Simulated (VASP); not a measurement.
# PIr2 (Fm-3m) in VASP: single point with PBEsol

Aim: the single point of PIr2 with PBEsol.

Everything below comes from runs of VASP 6.6.1. Logs are shortened: lines on timing, memory, paths and dates and some standing lists are left out, and cuts for length are marked.

## Step 1: The cell of the first run

Symmetry: Fm-3m, No. 225, cubic system. The conventional cell has a = 5.533 Å, b = 5.533 Å, c = 5.533 Å, α = 90.00°, β = 90.00°, γ = 90.00°. P (site symmetry m-3m) has 8 Ir at 2.40 Å within 3.2 Å. Within 3.2 Å of Ir (site symmetry -43m) lie 4 P at 2.40 Å and 6 Ir at 2.77 Å.

## Step 2: Single point, PBEsol

INCAR

```
PREC = Accurate
ENCUT = 560
EDIFF = 1E-6
ISMEAR = 0
SIGMA = 0.1
LREAL = False
LASPH = True
NELM = 120
ALGO = Normal
ISIF = 2
LWAVE = False
LCHARG = True
GGA = PS
LELF = True
LVHAR = True
NBANDS = 26
GGA_COMPAT = False
```

KPOINTS

```
Automatic mesh
0
Gamma
  14 14 14
```

POSCAR

```
PIr2
1.0
    0.0000000000      2.7663210216      2.7663210216
    2.7663210216      0.0000000000      2.7663210216
    2.7663210216      2.7663210216      0.0000000000
P Ir
1 2
Direct
    0.0000000000      0.0000000000      0.0000000000
    0.2500000000      0.2500000000      0.2500000000
    0.7500000000      0.7500000000      0.7500000000
```

Potentials or basis: VASP PAW PBE potentials, release 64 (P, Ir_sv_GW).

Launch:

```
> cat potpaw_PBE.64/P/POTCAR potpaw_PBE.64/Ir_sv_GW/POTCAR > POTCAR
> mpirun -np 1 vasp_std > vasp.out
```

OUTCAR:

```text
PREC = Accurate
   ENCUT = 560
   EDIFF = 1E-6
   ISMEAR = 0
   LREAL = False
   LASPH = True
   NELM = 120
   ISIF = 2
   GGA = PS

 ion  position               nearest neighbor table
   1  0.000  0.000  0.000-   2 2.40   3 2.40   3 2.40   3 2.40   3 2.40   2 2.40   2 2.40   2 2.40

   2  0.250  0.250  0.250-   1 2.40   1 2.40   1 2.40   1 2.40   3 2.77   3 2.77   3 2.77   3 2.77
                             3 2.77   3 2.77
   3  0.750  0.750  0.750-   1 2.40   1 2.40   1 2.40   1 2.40   2 2.77   2 2.77   2 2.77   2 2.77
                             2 2.77   2 2.77

  LATTYP: Found a face centered cubic cell.
 ALAT       =     5.5326420432

  Lattice vectors:

 A1 = (   0.0000000000,   2.7663210216,   2.7663210216)
 A2 = (   2.7663210216,   0.0000000000,   2.7663210216)
 A3 = (   2.7663210216,   2.7663210216,   0.0000000000)

Analysis of symmetry for initial positions (statically):
=====================================================================
 Subroutine PRICEL returns:
 Original cell was already a primitive cell.

 Routine SETGRP: Setting up the symmetry group for a
 face centered cubic supercell.

 Subroutine GETGRP returns: Found 48 space group operations
 (whereof 48 operations were pure point group operations)
 out of a pool of 48 trial point group operations.

The static configuration has the point symmetry O_h .

Analysis of symmetry for dynamics (positions and initial velocities):
=====================================================================
 Subroutine PRICEL returns:
 Original cell was already a primitive cell.

 Routine SETGRP: Setting up the symmetry group for a
 face centered cubic supercell.

 Subroutine GETGRP returns: Found 48 space group operations
 (whereof 48 operations were pure point group operations)
 out of a pool of 48 trial point group operations.

The dynamic configuration has the point symmetry O_h .

 Subroutine INISYM returns: Found 48 space group operations
 (whereof 48 operations are pure point group operations),
 and found     1 'primitive' translations

----------------------------------------------------------------------------------------

                                     Primitive cell

  volume of cell :      42.3387

  direct lattice vectors                    reciprocal lattice vectors
     0.000000000  2.766321022  2.766321022    -0.180745472  0.180745472  0.180745472
     2.766321022  0.000000000  2.766321022     0.180745472 -0.180745472  0.180745472
     2.766321022  2.766321022  0.000000000     0.180745472  0.180745472 -0.180745472

  length of vectors
     3.912168707  3.912168707  3.912168707     0.313060342  0.313060342  0.313060342

  position of ions in fractional coordinates (direct lattice)
     0.000000000  0.000000000  0.000000000
     0.250000000  0.250000000  0.250000000
     0.750000000  0.750000000  0.750000000

  ion indices of the primitive-cell ions
   primitive index   ion index
                 1           1
                 2           2
                 3           3

----------------------------------------------------------------------------------------

 KPOINTS: Automatic mesh

Automatic generation of k-mesh.
 Grid dimensions read from file:
 generate k-points for:   14   14   14

 Generating k-lattice:

  Cartesian coordinates                     Fractional coordinates (reciprocal lattice)
    -0.012910391  0.012910391  0.012910391     0.071428571  0.000000000  0.000000000
     0.012910391 -0.012910391  0.012910391     0.000000000  0.071428571  0.000000000
     0.012910391  0.012910391 -0.012910391     0.000000000  0.000000000  0.071428571

  Length of vectors
     0.022361453  0.022361453  0.022361453

  Shift w.r.t. Gamma in fractional coordinates (k-lattice)
     0.000000000  0.000000000  0.000000000

 Subroutine IBZKPT returns following result:
 ===========================================

 Found    104 irreducible k-points:

 Following reciprocal coordinates:
            Coordinates               Weight
  0.000000  0.000000  0.000000      1.000000
  0.071429  0.000000  0.000000      8.000000
  0.142857  0.000000  0.000000      8.000000
  0.214286  0.000000  0.000000      8.000000
  0.285714  0.000000  0.000000      8.000000
  0.357143  0.000000  0.000000      8.000000
[... 16 lines left out ...]
  0.214286  0.142857  0.000000     24.000000
  0.285714  0.142857  0.000000     24.000000
 [... further k-points ...]
   k-points           NKPTS =    104   k-points in BZ     NKDIM =    104   number of bands    NBANDS=     26
   number of dos      NEDOS =    301   number of ions     NIONS =      3
   total plane-waves  NPLWV =  27000
   dimension x,y,z NGX =    30 NGY =   30 NGZ =   30
   dimension x,y,z NGXF=    60 NGYF=   60 NGZF=   60
   ions per type =               1   2
   NGX,Y,Z   is equivalent  to a cutoff of  12.75, 12.75, 12.75 a.u.
   NGXF,Y,Z  is equivalent  to a cutoff of  25.50, 25.50, 25.50 a.u.
 SYSTEM =  unknown system
   PREC   = accura    normal or accurate (medium, high low for compatibility)
   ISTART =      0    job   : 0-new  1-cont  2-samecut
   ICHARG =      2    charge: 1-file 2-atom 10-const
   ISPIN  =      1    spin polarized calculation?
   LNONCOLLINEAR =      F non collinear calculations
   LSORBIT =      F    spin-orbit coupling
   LASPH  =      T    aspherical Exc in radial PAW
   ENCUT  =  560.0 eV  41.16 Ry    6.42 a.u.   7.55  7.55  7.55*2*pi/ulx,y,z
   NELM   =    120;   NELMIN=  2; NELMDL= -5     # of ELM steps
   EDIFF  = 0.1E-05   stopping-criterion for ELM
   LREAL  =      F    real-space projection
   EDIFFG = 0.1E-04   stopping-criterion for IOM
   NSW    =      0    number of steps for IOM
   IBRION =     -1    ionic relax: 0-MD 1-quasi-New 2-CG
   NFREE  =      0    steps in history (QN), initial steepest desc. (CG)
   ISIF   =      2    stress and relaxation
   ISYM   =      2    0-nonsym 1-usesym 2-fastsym
   POTIM  = 0.5000    time-step for ionic-motion
   TEBEG  =    0.0;   TEEND  =   0.0 temperature during run
   PSTRESS=    0.0 pullay stress
   NELECT =      39.0000    total number of electrons
   NUPDOWN=      -1.0000    fix difference up-down
   EMIN   =  10.00;   EMAX   =-10.00  energy-range for DOS
   EFERMI =   0.00;   METHOD = LEGACY
   ISMEAR =     0;   SIGMA  =   0.10  broadening in eV -4-tet -1-fermi 0-gaus
   EFERMI_NEDOS =   21; number of points for ismear=-14 and -15
   IALGO  =     38    algorithm
   IMIX   =      4    mixing-type and parameters
     AMIX     =   0.40;   BMIX     =  1.00
     AMIX_MAG =   1.60;   BMIX_MAG =  1.00
  volume/ion in A,a.u.               =      14.11        95.24
  Fermi-wavevector in a.u.,A,eV,Ry     =   1.592883  3.010112 34.521725  2.537275
  Thomas-Fermi vector in A             =   2.691199
   LORBIT       =      0    0 simple, 1 ext, 2 COOP (PROOUT), +10 PAW based schemes
   GGA     = PS    functional components
   LHFCALC =     F    Hartree Fock is set to
   AEXX    =    0.0000 exact exchange contribution
   IVDW    =     0    specifies the selected vdW correction
   LEPSILON=     F    determine dielectric tensor
   LRPA    =     F    only Hartree local field effects (RPA)
 non-spin polarized calculation
 Gauss-broadening in eV      SIGMA  =   0.10
  energy-cutoff  :      560.00
  volume of cell :       42.34
 maximum number of plane-waves:      1299
   NGX = 15   NGY = 15   NGZ = 15

 number of electron      38.9999999 magnetization

 Free energy of the ion-electron system (eV)
  ---------------------------------------------------
  ext. energy  EPLUGINS =         0.00000000
  ---------------------------------------------------
  free energy    TOTEN  =       -27.87210843 eV

  energy without entropy =      -27.86886534  energy(sigma->0) =      -27.87048689

 E-fermi :  11.5140     XC(G=0): -13.4985

 val. band max:       11.4807465187   @ k =   0.3571   0.1429   0.0000
 cond. band min:      11.5245766452   @ k =  -0.1429   0.0714   0.0000
 fundamental gap:      0.0438301266
 Fermi energy:        11.5140128845

 k-point     1 :       0.0000    0.0000    0.0000
  band No.  band energies     occupation
      1     -80.8074      2.00000
      2     -80.7556      2.00000
      3     -37.7797      2.00000
      4     -37.7797      2.00000
      5     -37.7797      2.00000
      6     -37.4957      2.00000
[... 18 lines left out ...]
     25      16.5026      0.00000
     26      16.5026      0.00000

 k-point     2 :       0.0714    0.0000    0.0000
  band No.  band energies     occupation
      1     -80.8069      2.00000
      2     -80.7567      2.00000
      3     -37.7774      2.00000
      4     -37.7766      2.00000
      5     -37.7766      2.00000
      6     -37.5004      2.00000
[... 18 lines left out ...]
     25      16.8981      0.00000
     26      16.8981      0.00000

 k-point     3 :       0.1429    0.0000    0.0000
  band No.  band energies     occupation
      1     -80.8054      2.00000
      2     -80.7588      2.00000
      3     -37.7688      2.00000
      4     -37.7668      2.00000
      5     -37.7668      2.00000
      6     -37.5135      2.00000
[... 18 lines left out ...]
     25      17.6595      0.00000
     26      17.6595      0.00000

 k-point     4 :       0.2143    0.0000    0.0000
  band No.  band energies     occupation
      1     -80.8027      2.00000
      2     -80.7617      2.00000
      3     -37.7542      2.00000
      4     -37.7506      2.00000
      5     -37.7506      2.00000
      6     -37.5337      2.00000
[... 18 lines left out ...]
     25      18.4478      0.00000
     26      18.4478      0.00000
[... 496 lines left out ...]
      1     -80.8052      2.00000
      2     -80.7596      2.00000
      3     -37.7882      2.00000
      4     -37.7882      2.00000
      5     -37.7161      2.00000
      6     -37.5676      2.00000
[... 18 lines left out ...]
     25      17.7755      0.00000
     26      17.7755      0.00000

 k-point    23 :       0.2143    0.1429    0.0000
  band No.  band energies     occupation
      1     -80.8030      2.00000
      2     -80.7615      2.00000
      3     -37.7884      2.00000
      4     -37.7882      2.00000
      5     -37.6842      2.00000
      6     -37.6025      2.00000
[... 18 lines left out ...]
     25      18.3384      0.00000
     26      18.3611      0.00000

 k-point    24 :       0.2857    0.1429    0.0000
  band No.  band energies     occupation
      1     -80.7999      2.00000
      2     -80.7645      2.00000
      3     -37.7820      2.00000
      4     -37.7808      2.00000
      5     -37.6506      2.00000
      6     -37.6391      2.00000
[... 18 lines left out ...]
     25      18.9355      0.00000
     26      18.9435      0.00000

 [... further k-points ...]

------------------------ aborting loop because EDIFF is reached ----------------------------------------

  FORCE on cell =-STRESS in cart. coord.  units (eV):
  Direction    XX          YY          ZZ          XY          YZ          ZX
  --------------------------------------------------------------------------------------
  -------------------------------------------------------------------------------------
  Total       -0.3099281     -0.3099281     -0.3099281      0.0000000      0.0000000      0.0000000
  in kB      -11.7282649    -11.7282649    -11.7282649      0.0000000      0.0000000      0.0000000
  external PRESSURE =     -11.7282649 kB  Pullay stress =       0.0000000 kB

 VOLUME and BASIS-vectors are now :
 -----------------------------------------------------------------------------
  energy-cutoff  :      560.00
  volume of cell :       42.34
      direct lattice vectors                 reciprocal lattice vectors
     0.000000000  2.766321022  2.766321022    -0.180745472  0.180745472  0.180745472
     2.766321022  0.000000000  2.766321022     0.180745472 -0.180745472  0.180745472
     2.766321022  2.766321022  0.000000000     0.180745472  0.180745472 -0.180745472

 POSITION                                       TOTAL-FORCE (eV/Angst)
 -----------------------------------------------------------------------------------
      0.00000      0.00000      0.00000         0.000000     -0.000000     -0.000000
      1.38316      1.38316      1.38316         0.000000      0.000000      0.000000
      4.14948      4.14948      4.14948        -0.000000     -0.000000     -0.000000
 -----------------------------------------------------------------------------------
    total drift:                               -0.000000      0.000000      0.000000

  FREE ENERGIE OF THE ION-ELECTRON SYSTEM (eV)
  ---------------------------------------------------
  free  energy   TOTEN  =       -27.8721084332 eV

  energy  without entropy=      -27.8688653373  energy(sigma->0) =      -27.87048689
```

It took 1.8 min on 1 thread of Intel Xeon Platinum 8488C (Sapphire Rapids), shared host; peak memory 0.26 GiB.

Results:

```yaml
Free_energy: -27.8721 eV
Pressure: -1.2 GPa
Band_gap_on_the_k_mesh: zero (an odd number of electrons rules out a gap without spin polarisation)
```

Caveat: the PAW data sets were made with another functional, which shifts forces and pressure a little; spin-orbit coupling is left out, which moves the levels of the heavy elements.

The gap in the log of VASP goes by the Fermi energy; the results here count the filled bands.